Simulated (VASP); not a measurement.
# Mg13Ir3 (R-3c) in VASP: single point with PBEsol

Aim: the single point of Mg13Ir3 with PBEsol.

Program: VASP 6.6.1. These are calculated values, not measurements. Logs are shortened: lines on timing, memory, paths and dates and some standing lists are left out, and cuts for length are marked.

## Step 1: The cell of the first run

It takes space group R-3c (No. 167, trigonal). The conventional cell has a = 15.988 Å, b = 15.988 Å, c = 8.389 Å, α = 90.00°, β = 90.00°, γ = 120.00°. Mg (site symmetry -1) has 2 Ir at 2.71 Å and 10 Mg at 2.96 to 3.19 Å within 3.6 Å. Mg (site symmetry 2) has 2 Ir at 2.73 Å and 12 Mg at 2.96 to 3.71 Å within 3.8 Å. Mg (site symmetry 32) has 3 Ir at 2.76 Å and 6 Mg at 2.96 Å within 3.6 Å. Mg (site symmetry 1) has 3 Ir at 2.69 to 3.38 Å and 8 Mg at 2.90 to 3.19 Å within 3.5 Å. Within 3.5 Å of Ir (site symmetry 2) lie 11 Mg at 2.69 to 3.38 Å.

## Step 2: Single point, PBEsol

INCAR

```
SYSTEM = Mg13Ir3
ALGO = Normal ; EDIFF = 1E-6
ENCUT = 520 ; GGA = PS
ISIF = 2 ; ISMEAR = -1
KPAR = 4 ; LASPH = .TRUE.
LCHARG = .FALSE. ; LREAL = Auto
LWAVE = .FALSE. ; NBANDS = 75
NELM = 100 ; PREC = Accurate
SIGMA = 0.05
```

KPOINTS

```
k-points
0
G
  6 6 6
  0 0 0
```

POSCAR

```
Mg13Ir3
1.0
    7.9940495127      4.6153666380      2.7964528889
   -7.9940495127      4.6153666380      2.7964528889
    0.0000000000     -9.2307332761      2.7964528889
Mg Ir
26 6
Direct
    0.5000000000      1.0000000000      0.5000000000
    1.0000000000      0.5000000000      0.5000000000
    0.5000000000      0.5000000000      0.0000000000
    1.0000000000      0.5000000000      1.0000000000
    0.5000000000      1.0000000000      0.0000000000
    0.0000000000      1.0000000000      0.5000000000
    0.3809736668      0.1190263332      0.7500000000
    0.7500000000      0.3809736668      0.1190263332
    0.1190263332      0.7500000000      0.3809736668
    0.6190263332      0.8809736668      0.2500000000
    0.2500000000      0.6190263332      0.8809736668
    0.8809736668      0.2500000000      0.6190263332
    0.7500000000      0.7500000000      0.7500000000
    0.2500000000      0.2500000000      0.2500000000
    0.9036122868      0.1099426741      0.2220554750
    0.2220554750      0.9036122868      0.1099426741
    0.1099426741      0.2220554750      0.9036122868
    0.3900573259      0.5963877132      0.2779445250
    0.2779445250      0.3900573259      0.5963877132
    0.5963877132      0.2779445250      0.3900573259
    0.0963877132      0.8900573259      0.7779445250
    0.7779445250      0.0963877132      0.8900573259
    0.8900573259      0.7779445250      0.0963877132
    0.6099426741      0.4036122868      0.7220554750
    0.7220554750      0.6099426741      0.4036122868
    0.4036122868      0.7220554750      0.6099426741
    0.4223676853      0.2500000000      0.0776323147
    0.2500000000      0.0776323147      0.4223676853
    0.0776323147      0.4223676853      0.2500000000
    0.5776323147      0.7500000000      0.9223676853
    0.7500000000      0.9223676853      0.5776323147
    0.9223676853      0.5776323147      0.7500000000
```

Potentials or basis: VASP PAW PBE potentials, release 64 (Mg, Ir).

Command:

```sh
$ cat potpaw_PBE.64/Mg/POTCAR potpaw_PBE.64/Ir/POTCAR > POTCAR
$ mpirun -np 4 vasp_std > vasp.out
```

OUTCAR:

```text
SYSTEM = Mg13Ir3
   EDIFF = 1E-6
   ENCUT = 520
   GGA = PS
   ISIF = 2
   ISMEAR = -1
   LASPH = .TRUE.
   LREAL = Auto
   NELM = 100
   PREC = Accurate

 ion  position               nearest neighbor table
   1  0.500  0.000  0.500-  28 2.71  31 2.71   9 2.96  12 2.96  10 3.07   7 3.07  18 3.14  24 3.14
                            20 3.19  26 3.19  16 3.19  22 3.19
   2  0.000  0.500  0.500-  29 2.71  32 2.71   8 2.96  11 2.96   9 3.07  12 3.07  20 3.14  26 3.14
                            25 3.19  19 3.19  15 3.19  21 3.19
   3  0.500  0.500  0.000-  27 2.71  30 2.71   7 2.96  10 2.96   8 3.07  11 3.07  19 3.14  25 3.14
                            24 3.19  18 3.19  17 3.19  23 3.19
   4  0.000  0.500  0.000-  29 2.71  32 2.71   9 2.96  12 2.96  11 3.07   8 3.07  16 3.14  22 3.14
                            17 3.19  23 3.19  18 3.19  24 3.19
   5  0.500  0.000  0.000-  27 2.71  30 2.71   8 2.96  11 2.96  10 3.07   7 3.07  15 3.14  21 3.14
                            16 3.19  22 3.19  20 3.19  26 3.19
   6  0.000  0.000  0.500-  28 2.71  31 2.71   7 2.96  10 2.96   9 3.07  12 3.07  17 3.14  23 3.14
                            21 3.19  15 3.19  19 3.19  25 3.19
   7  0.381  0.119  0.750-  27 2.73  28 2.73   3 2.96   6 2.96   8 2.97   9 2.97  21 2.99  24 2.99
                             5 3.07   1 3.07
   8  0.750  0.381  0.119-  27 2.73  29 2.73   5 2.96   2 2.96   9 2.97   7 2.97  25 2.99  22 2.99
                             4 3.07   3 3.07
   9  0.119  0.750  0.381-  28 2.73  29 2.73   1 2.96   4 2.96   8 2.97   7 2.97  23 2.99  26 2.99
[... 33 lines left out ...]
  26  0.404  0.722  0.610-  30 2.69  29 2.80  19 2.90  18 2.90  13 2.96   9 2.99  22 3.01   2 3.14
                             1 3.19   5 3.19  31 3.38
  27  0.422  0.250  0.078-  17 2.69  20 2.69   3 2.71   5 2.71   8 2.73   7 2.73  14 2.76  21 2.80
                            25 2.80  16 3.38  18 3.38
  28  0.250  0.078  0.422-  19 2.69  16 2.69   6 2.71   1 2.71   9 2.73   7 2.73  14 2.76  24 2.80
                            23 2.80  20 3.38  15 3.38
  29  0.078  0.422  0.250-  15 2.69  18 2.69   2 2.71   4 2.71   8 2.73   9 2.73  14 2.76  22 2.80
                            26 2.80  17 3.38  19 3.38
  30  0.578  0.750  0.922-  23 2.69  26 2.69   3 2.71   5 2.71  11 2.73  10 2.73  13 2.76  15 2.80
                            19 2.80  22 3.38  24 3.38
  31  0.750  0.922  0.578-  25 2.69  22 2.69   6 2.71   1 2.71  12 2.73  10 2.73  13 2.76  18 2.80
                            17 2.80  26 3.38  21 3.38
  32  0.922  0.578  0.750-  21 2.69  24 2.69   2 2.71   4 2.71  11 2.73  12 2.73  13 2.76  16 2.80
                            20 2.80  23 3.38  25 3.38

  LATTYP: Found a trigonal (rhomboedric) cell.
 ALAT       =     9.6450290603
 COS(alpha) =    -0.3739046148

  Lattice vectors:

 A1 = (   7.9940495127,   4.6153666380,   2.7964528889)
 A2 = (  -7.9940495127,   4.6153666380,   2.7964528889)
 A3 = (   0.0000000000,  -9.2307332761,   2.7964528889)

Analysis of symmetry for initial positions (statically):
=====================================================================
 Subroutine PRICEL returns:
 Original cell was already a primitive cell.

 Routine SETGRP: Setting up the symmetry group for a
 trigonal (rhombohedral) supercell.

 Subroutine GETGRP returns: Found 12 space group operations
 (whereof  6 operations were pure point group operations)
 out of a pool of 12 trial point group operations.

The static configuration has the point symmetry S_6 .
 The point group associated with its full space group is D_3d.

Analysis of symmetry for dynamics (positions and initial velocities):
=====================================================================
 Subroutine PRICEL returns:
 Original cell was already a primitive cell.

 Routine SETGRP: Setting up the symmetry group for a
 trigonal (rhombohedral) supercell.

 Subroutine GETGRP returns: Found 12 space group operations
 (whereof  6 operations were pure point group operations)
 out of a pool of 12 trial point group operations.

The dynamic configuration has the point symmetry S_6 .
 The point group associated with its full space group is D_3d.

 Subroutine INISYM returns: Found 12 space group operations
 (whereof  6 operations are pure point group operations),
 and found     1 'primitive' translations

----------------------------------------------------------------------------------------

                                     Primitive cell

  volume of cell :     619.0587

  direct lattice vectors                    reciprocal lattice vectors
     7.994049513  4.615366638  2.796452889     0.062546523  0.036111252  0.119198623
    -7.994049513  4.615366638  2.796452889    -0.062546523  0.036111252  0.119198623
     0.000000000 -9.230733276  2.796452889     0.000000000 -0.072222504  0.119198623

  length of vectors
     9.645029060  9.645029060  9.645029060     0.139371452  0.139371452  0.139371452

  position of ions in fractional coordinates (direct lattice)
     0.500000000  0.000000000  0.500000000
     0.000000000  0.500000000  0.500000000
     0.500000000  0.500000000  0.000000000
     0.000000000  0.500000000  0.000000000
     0.500000000  0.000000000  0.000000000
     0.000000000  0.000000000  0.500000000
[... 24 lines left out ...]
     0.750000000  0.922367685  0.577632315
     0.922367685  0.577632315  0.750000000

  ion indices of the primitive-cell ions
   primitive index   ion index
                 1           1
                 2           2
                 3           3
                 4           4
                 5           5
                 6           6
[... 24 lines left out ...]
                31          31
                32          32

----------------------------------------------------------------------------------------

 KPOINTS: k-points

Automatic generation of k-mesh.
 Grid dimensions read from file:
 generate k-points for:    6    6    6

 Generating k-lattice:

  Cartesian coordinates                     Fractional coordinates (reciprocal lattice)
     0.010424420  0.006018542  0.019866437     0.166666667  0.000000000  0.000000000
    -0.010424420  0.006018542  0.019866437     0.000000000  0.166666667  0.000000000
     0.000000000 -0.012037084  0.019866437    -0.000000000 -0.000000000  0.166666667

  Length of vectors
     0.023228575  0.023228575  0.023228575

  Shift w.r.t. Gamma in fractional coordinates (k-lattice)
     0.000000000  0.000000000  0.000000000

 Subroutine IBZKPT returns following result:
 ===========================================

 Found     32 irreducible k-points:

 Following reciprocal coordinates:
            Coordinates               Weight
  0.000000  0.000000  0.000000      1.000000
  0.166667 -0.000000  0.000000      6.000000
  0.333333 -0.000000  0.000000      6.000000
  0.500000 -0.000000  0.000000      3.000000
  0.166667  0.166667  0.000000      6.000000
  0.333333  0.166667  0.000000     12.000000
[... 16 lines left out ...]
  0.500000  0.500000  0.166667      6.000000
 -0.333333  0.500000  0.166667     12.000000
 [... further k-points ...]
   k-points           NKPTS =     32   k-points in BZ     NKDIM =     32   number of bands    NBANDS=     75
   number of dos      NEDOS =    301   number of ions     NIONS =     32
   total plane-waves  NPLWV = 373248
   dimension x,y,z NGX =    72 NGY =   72 NGZ =   72
   dimension x,y,z NGXF=   144 NGYF=  144 NGZF=  144
   ions per type =              26   6
   NGX,Y,Z   is equivalent  to a cutoff of  12.41, 12.41, 12.41 a.u.
   NGXF,Y,Z  is equivalent  to a cutoff of  24.82, 24.82, 24.82 a.u.
 SYSTEM =  Mg13Ir3
   PREC   = accura    normal or accurate (medium, high low for compatibility)
   ISTART =      0    job   : 0-new  1-cont  2-samecut
   ICHARG =      2    charge: 1-file 2-atom 10-const
   ISPIN  =      1    spin polarized calculation?
   LNONCOLLINEAR =      F non collinear calculations
   LSORBIT =      F    spin-orbit coupling
   LASPH  =      T    aspherical Exc in radial PAW
   ENCUT  =  520.0 eV  38.22 Ry    6.18 a.u.  17.93 17.93 17.93*2*pi/ulx,y,z
   NELM   =    100;   NELMIN=  2; NELMDL= -5     # of ELM steps
   EDIFF  = 0.1E-05   stopping-criterion for ELM
   LREAL  =      T    real-space projection
   EDIFFG = 0.1E-04   stopping-criterion for IOM
   NSW    =      0    number of steps for IOM
   IBRION =     -1    ionic relax: 0-MD 1-quasi-New 2-CG
   NFREE  =      0    steps in history (QN), initial steepest desc. (CG)
   ISIF   =      2    stress and relaxation
   ISYM   =      2    0-nonsym 1-usesym 2-fastsym
   POTIM  = 0.5000    time-step for ionic-motion
   TEBEG  =    0.0;   TEEND  =   0.0 temperature during run
   PSTRESS=    0.0 pullay stress
   NELECT =     106.0000    total number of electrons
   NUPDOWN=      -1.0000    fix difference up-down
   EMIN   =  10.00;   EMAX   =-10.00  energy-range for DOS
   EFERMI =   0.00;   METHOD = LEGACY
   ISMEAR =    -1;   SIGMA  =   0.05  broadening in eV -4-tet -1-fermi 0-gaus
   EFERMI_NEDOS =   21; number of points for ismear=-14 and -15
   IALGO  =     38    algorithm
   IMIX   =      4    mixing-type and parameters
     AMIX     =   0.40;   BMIX     =  1.00
     AMIX_MAG =   1.60;   BMIX_MAG =  1.00
  volume/ion in A,a.u.               =      19.35       130.55
  Fermi-wavevector in a.u.,A,eV,Ry     =   0.909075  1.717902 11.244081  0.826417
  Thomas-Fermi vector in A             =   2.033076
   LORBIT       =      0    0 simple, 1 ext, 2 COOP (PROOUT), +10 PAW based schemes
   GGA     = PS    functional components
   LHFCALC =     F    Hartree Fock is set to
   AEXX    =    0.0000 exact exchange contribution
   IVDW    =     0    specifies the selected vdW correction
   LEPSILON=     F    determine dielectric tensor
   LRPA    =     F    only Hartree local field effects (RPA)
 non-spin polarized calculation
  energy-cutoff  :      520.00
  volume of cell :      619.06
 maximum number of plane-waves:     16753
   NGX = 35   NGY = 35   NGZ = 35

 number of electron     105.9999999 magnetization

 Free energy of the ion-electron system (eV)
  ---------------------------------------------------
  ext. energy  EPLUGINS =         0.00000000
  ---------------------------------------------------
  free energy    TOTEN  =      -110.97523522 eV

  energy without entropy =     -110.83104966  energy(sigma->0) =     -110.90314244

 E-fermi :   3.5853     XC(G=0):  -9.5735

 val. band max:        3.5770561812   @ k =   0.5000   0.5000   0.0000
 cond. band min:       3.5876229337   @ k =   0.3333  -0.0000   0.0000
 fundamental gap:      0.0105667525
 Fermi energy:         3.5853477021

 k-point     1 :       0.0000    0.0000    0.0000
  band No.  band energies     occupation
      1      -3.8559      2.00000
      2      -1.8406      2.00000
      3      -1.8406      2.00000
      4      -1.7842      2.00000
      5      -1.5743      2.00000
      6      -1.5743      2.00000
[... 1621 lines left out ...]
     64       5.4643      0.00000
     65       5.5315      0.00000

 [... further k-points ...]

 [bands above 65 left out]

------------------------ aborting loop because EDIFF is reached ----------------------------------------

  FORCE on cell =-STRESS in cart. coord.  units (eV):
  Direction    XX          YY          ZZ          XY          YZ          ZX
  --------------------------------------------------------------------------------------
  -------------------------------------------------------------------------------------
  Total       -0.0635971     -0.0635971     -0.1271100      0.0000000      0.0000000      0.0000000
  in kB       -0.1645948     -0.1645948     -0.3289717      0.0000000      0.0000000      0.0000000
  external PRESSURE =      -0.2193871 kB  Pullay stress =       0.0000000 kB

 VOLUME and BASIS-vectors are now :
 -----------------------------------------------------------------------------
  energy-cutoff  :      520.00
  volume of cell :      619.06
      direct lattice vectors                 reciprocal lattice vectors
     7.994049513  4.615366638  2.796452889     0.062546523  0.036111252  0.119198623
    -7.994049513  4.615366638  2.796452889    -0.062546523  0.036111252  0.119198623
     0.000000000 -9.230733276  2.796452889     0.000000000 -0.072222504  0.119198623

 POSITION                                       TOTAL-FORCE (eV/Angst)
 -----------------------------------------------------------------------------------
      3.99702     -2.30768      2.79645         0.000000     -0.000000      0.000000
     -3.99702     -2.30768      2.79645         0.000000     -0.000000      0.000000
      0.00000      4.61537      2.79645         0.000000      0.000000      0.000000
     -3.99702      2.30768      1.39823        -0.000000     -0.000000      0.000000
      3.99702      2.30768      1.39823         0.000000      0.000000      0.000000
      0.00000     -4.61537      1.39823         0.000000     -0.000000      0.000000
[... 24 lines left out ...]
     -1.37792      2.38662      6.29202         0.001214     -0.002102      0.000000
      2.75583     -0.00000      6.29202        -0.002427      0.000000      0.000000
 -----------------------------------------------------------------------------------
    total drift:                                0.000000     -0.000000      0.000000

  FREE ENERGIE OF THE ION-ELECTRON SYSTEM (eV)
  ---------------------------------------------------
  free  energy   TOTEN  =      -110.9752352198 eV

  energy  without entropy=     -110.8310496569  energy(sigma->0) =     -110.90314244
```

It took 14 min on 4 MPI ranks of Intel Xeon Platinum 8375C at 2.90GHz (Ice Lake), shared host; peak memory 1.4 GiB.

What came out:

```
Free energy            : -110.9752 eV
Pressure               : 0.0 GPa
Band gap on the k mesh : zero (bands 53 and 54 overlap by 0.45 eV)
```

Forces on the atoms (eV/Å):
```
Mg   0.000  0.000  0.000
Mg   0.000  0.000  0.000
Mg   0.000  0.000  0.000
Mg   0.000  0.000  0.000
Mg   0.000  0.000  0.000
Mg   0.000  0.000  0.000
Mg   0.002  0.000  0.000
Mg  -0.001  0.001  0.000
Mg  -0.001 -0.001  0.000
Mg  -0.002  0.000  0.000
Mg   0.001 -0.001  0.000
Mg   0.001  0.001  0.000
Mg   0.000  0.000  0.000
Mg   0.000  0.000  0.000
Mg  -0.001 -0.001 -0.001
Mg   0.001  0.000 -0.001
Mg  -0.001  0.001 -0.001
Mg  -0.001  0.001  0.001
Mg  -0.001 -0.001  0.001
Mg   0.001  0.000  0.001
Mg   0.001  0.001  0.001
Mg  -0.001  0.000  0.001
Mg   0.001 -0.001  0.001
Mg   0.001 -0.001 -0.001
Mg   0.001  0.001 -0.001
Mg  -0.001  0.000 -0.001
Ir  -0.001 -0.002  0.000
Ir  -0.001  0.002  0.000
Ir   0.002  0.000  0.000
Ir   0.001  0.002  0.000
Ir   0.001 -0.002  0.000
Ir  -0.002  0.000  0.000
```

Caveat: the PAW data sets were made with another functional, which shifts forces and pressure a little; spin-orbit coupling is left out, which moves the levels of the heavy elements.
